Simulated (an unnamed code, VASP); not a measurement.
# Sc (hcp) in two plane-wave programs

Wanted: the spread between two codes on one cell, functional and k mesh. The cell is taken from a series of runs on this material, whose earlier steps may have relaxed, scaled, displaced or heated it; both programs get it as it stands.

Calculated with the unnamed code; plane waves, with VASP 6.6.1 beside it; B3LYP.

## (1) Set-up

Symmetry: P6_3/mmc, No. 194, hexagonal system. The conventional cell has a = 3.277 Å, b = 3.277 Å, c = 5.085 Å, α = 90.00°, β = 90.00°, γ = 120.00°. Nearest to Sc lie 12 Sc at 3.17 to 3.28 Å.

## (2) VASP: single point, B3LYP

With cell and atoms fixed, the geometry can't cause a difference; cores, projectors, grids and the points listed under the comparison can.

Lines of VASP's logs that name or quote its potential files are left out.

The run reads the wave functions of an earlier VASP run, which isn't shown here.

The input, INCAR:

```
SYSTEM = Sc
PREC = Accurate
ENCUT = 400
EDIFF = 1E-06
NELM = 100
ISMEAR = -1
SIGMA = 0.05
LREAL = .FALSE.
ALGO = Normal
LHFCALC = .TRUE.
AEXX = 0.2
GGA = B3
AGGAX = 0.72
AGGAC = 0.81
ALDAC = 0.19
LASPH = .TRUE.
NBANDS = 17
PRECFOCK = Fast
LORBIT = 11
LWAVE = .FALSE.
LCHARG = .FALSE.
KPAR = 8
ISIF = 2
```

The input, POSCAR:

```
Sc
1.0
    3.2774182733      0.0000000000      0.0000000000
   -1.6387091367      2.8383274835      0.0000000000
    0.0000000000      0.0000000000      5.0847766282
Sc
2
Direct
    0.3333333333      0.6666666667      0.2500000000
    0.6666666667      0.3333333333      0.7500000000
```

The input, KPOINTS:

```
Automatic mesh
0
Gamma
8 8 5
0 0 0
```

PAW data sets: Sc_sv (PBE family, release 64).

Started as:

```sh
$ mpirun -np 8 vasp_std
```

Numbers of over 12 decimals in the logs are rounded to 6 here.

Log:

```text
[banner, memory and clock lines left out]
running    8 mpi-ranks, on    1 nodes
 distrk:  each k-point on    1 cores,    8 groups
 distr:  one band on    1 cores,    1 groups

 POSCAR found type information on POSCAR Sc
 POSCAR found :  1 types and       2 ions
|                                                                             |
|           W    W    AA    RRRRR   N    N  II  N    N   GGGG   !!!           |
|           W    W   A  A   R    R  NN   N  II  NN   N  G    G  !!!           |
|           W    W  A    A  R    R  N N  N  II  N N  N  G       !!!           |
|           W WW W  AAAAAA  RRRRR   N  N N  II  N  N N  G  GGG   !            |
|           WW  WW  A    A  R   R   N   NN  II  N   NN  G    G                |
|           W    W  A    A  R    R  N    N  II  N    N   GGGG   !!!           |
|                                                                             |
|     For optimal performance we recommend to set                             |
|       NCORE = 2 up to number-of-cores-per-socket                            |
|     NCORE specifies how many cores store one orbital (NPAR=cpu/NCORE).      |
|     This setting can greatly improve the performance of VASP for DFT.       |
|     The default, NCORE=1 might be grossly inefficient on modern             |
|     multi-core architectures or massively parallel machines. Do your        |
|     Unfortunately you need to use the default for GW and RPA                |
|     calculations (for HF NCORE is supported but not extensively tested      |
|     yet).                                                                   |
|                                                                             |

|                                                                             |
|               ----> ADVICE to this user running VASP <----                  |
|                                                                             |
|     You enforced a specific xc type in the INCAR file but a different       |
|     [... a line on the potential file left out ...]
|     I HOPE YOU KNOW WHAT YOU ARE DOING!                                     |
|                                                                             |

 LDA part: xc-table for (Slater(with rela. corr.)+VWN3), standard interpolation
 found WAVECAR, reading the header
 POSCAR, INCAR and KPOINTS ok, starting setup
 FFT: planning ... GRIDC
 FFT: planning ... GRID_SOFT
 FFT: planning ... GRID
 reading WAVECAR
 the WAVECAR file was read successfully
 initial charge from wavefunction
 entering main loop
       N       E                     dE             d eps       ncg     rms          rms(c)
DAV:   1    -0.138748624728E+02   -0.13875E+02   -0.71282E-01  1045   0.105E+01    0.157E+00
DAV:   2    -0.138891407421E+02   -0.14278E-01   -0.41652E-02  1299   0.223E+00    0.841E-01
DAV:   3    -0.138889510766E+02    0.18967E-03   -0.80824E-03  1316   0.125E+00    0.394E-01
DAV:   4    -0.138894113048E+02   -0.46023E-03   -0.22225E-03  1565   0.592E-01    0.191E-01
DAV:   5    -0.138898499666E+02   -0.43866E-03   -0.39674E-04  1461   0.177E-01    0.103E-01
DAV:   6    -0.138904033404E+02   -0.55337E-03   -0.91746E-05  1730   0.809E-02    0.622E-02
DAV:   7    -0.138911051176E+02   -0.70178E-03   -0.59338E-05  1685   0.481E-02    0.412E-02
DAV:   8    -0.138914802059E+02   -0.37509E-03   -0.58353E-05  1362   0.382E-02    0.280E-02
DAV:   9    -0.138915622493E+02   -0.82043E-04   -0.43563E-05  1553   0.299E-02    0.184E-02
DAV:  10    -0.138915748969E+02   -0.12648E-04   -0.24822E-05  1200   0.193E-02    0.118E-02
DAV:  11    -0.138915782513E+02   -0.33544E-05   -0.14135E-05   863   0.152E-02    0.747E-03
DAV:  12    -0.138915798754E+02   -0.16241E-05   -0.76537E-06   975   0.982E-03    0.456E-03
DAV:  13    -0.138915807756E+02   -0.90019E-06   -0.40159E-06   700   0.678E-03
   1 F= -.13891581E+02 E0= -.13888994E+02  d E =-.517362E-02
```

OUTCAR, selected parts (step 2):

```text
ion  position               nearest neighbor table
   1  0.333  0.667  0.250-   2 3.17   2 3.17   2 3.17   2 3.17   2 3.17   2 3.17
   2  0.667  0.333  0.750-   1 3.17   1 3.17   1 3.17   1 3.17   1 3.17   1 3.17

  LATTYP: Found a hexagonal cell.
 ALAT       =     3.2774182733
 C/A-ratio  =     1.5514579477

 Subroutine GETGRP returns: Found 24 space group operations
 (whereof 12 operations were pure point group operations)

The static configuration has the point symmetry D_3d.
 The point group associated with its full space group is D_6h.

 Found     30 irreducible k-points:

   k-points           NKPTS =     30   k-points in BZ     NKDIM =    320   number of bands    NBANDS=     17

   dimension x,y,z NGX =    24 NGY =   24 NGZ =   36
   dimension x,y,z NGXF=    48 NGYF=   48 NGZF=   72

   ENCUT  =  400.0 eV  29.40 Ry    5.42 a.u.   5.34  5.34  8.29*2*pi/ulx,y,z

   NELECT =      22.0000    total number of electrons

 k-points in reciprocal lattice and weights: Automatic mesh
   0.00000000  0.00000000  0.00000000       0.003
   0.12500000  0.00000000  0.00000000       0.019
   0.25000000  0.00000000  0.00000000       0.019
   0.37500000  0.00000000  0.00000000       0.019
   0.50000000  0.00000000  0.00000000       0.009
   0.12500000  0.12500000  0.00000000       0.019
   0.25000000  0.12500000  0.00000000       0.038
   0.37500000  0.12500000  0.00000000       0.038
   0.25000000  0.25000000  0.00000000       0.019
[...]
0.25000000  0.25000000  0.40000000       0.038
   0.37500000  0.25000000  0.40000000       0.038

  exchange ACFDT corr.  =         0.00000000  see jH, gK, PRB 81, 115126

 average (electrostatic) potential at core
       1 -42.4096       2 -42.4096

 E-fermi :   4.2621

 k-point     1 :       0.0000    0.0000    0.0000
  band No.  band energies     occupation
    ...
      6     -26.1263      2.00000
      7     -26.1263      2.00000
      8     -26.0757      2.00000
      9      -2.1157      2.00000
     10       2.0244      2.00000
     11       5.1477      0.00000
     12       6.6617      0.00000
     13       6.6617      0.00000
     14       6.9992      0.00000
     15       7.1781      0.00000
    ...

 k-point     2 :       0.1250    0.0000    0.0000
  band No.  band energies     occupation
    ...
      6     -26.1747      2.00000
      7     -26.1314      2.00000
      8     -26.0873      2.00000
      9      -1.7262      2.00000
     10       2.3304      2.00000
     11       4.7501      0.00012
     12       6.0911      0.00000
     13       6.9255      0.00000
     14       6.9281      0.00000
     15       7.2136      0.00000
    ...

 k-point     3 :       0.2500    0.0000    0.0000
  band No.  band energies     occupation
    ...
      7     -26.1458      2.00000
      8     -26.1216      2.00000
      9      -0.6443      2.00000
     10       2.9644      2.00000
     11       3.7450      1.99994
     12       5.1618      0.00000
     13       6.5353      0.00000
     14       6.7613      0.00000
     15       6.8118      0.00000
     16       7.6677      0.00000
    ...

  Total        0.9487067      0.9487067      1.3639745     -0.0000000     -0.0000000      0.0000000
  in kB       32.1348527     32.1348527     46.2009152     -0.0000000     -0.0000000      0.0000000
  external PRESSURE =      36.8235402 kB  Pullay stress =       0.0000000 kB

  energy-cutoff  :      400.00
  volume of cell :       47.30
      direct lattice vectors                 reciprocal lattice vectors
     3.277418273  0.000000000  0.000000000     0.305118211  0.176160081  0.000000000
    -1.638709137  2.838327484  0.000000000     0.000000000  0.352320162  0.000000000
     0.000000000  0.000000000  5.084776628     0.000000000  0.000000000  0.196665473

 POSITION                                       TOTAL-FORCE (eV/Angst)
 -----------------------------------------------------------------------------------
     -0.00000      1.89222      1.27119         0.000000      0.000000     -0.000000
      1.63871      0.94611      3.81358        -0.000000      0.000000      0.000000
 -----------------------------------------------------------------------------------
    total drift:                               -0.000000      0.000000      0.000000

  FREE ENERGIE OF THE ION-ELECTRON SYSTEM (eV)
  ---------------------------------------------------
  free  energy   TOTEN  =       -13.8915807756 eV

  energy  without entropy=      -13.8864071575  energy(sigma->0) =      -13.88899397

 total charge
# of ion       s       p       d       tot
------------------------------------------
    1        2.288   6.130   0.986   9.405
    2        2.288   6.130   0.986   9.405
--------------------------------------------------
tot          4.577  12.261   1.973  18.810

[... 3 further parts left out ...]
```

The run ends at a pressure of 3.68 GPa.

(Continued in part 2 of 2.)

[Lines on the potential files, build, host, timing and source positions are cut from VASP's logs without a mark.]

[Logs are printed without paths, hosts, clocks, repeated set-up lines and the standing remarks that a program may print on its own settings, such as how far it seeks lower states.]

[Hosts, paths, dates, database ids (printed as entryN), source tags and the programs' standing remarks are cut or masked in the printed files.]

[VASP runs that did not converge can be left out without a line of their own.]
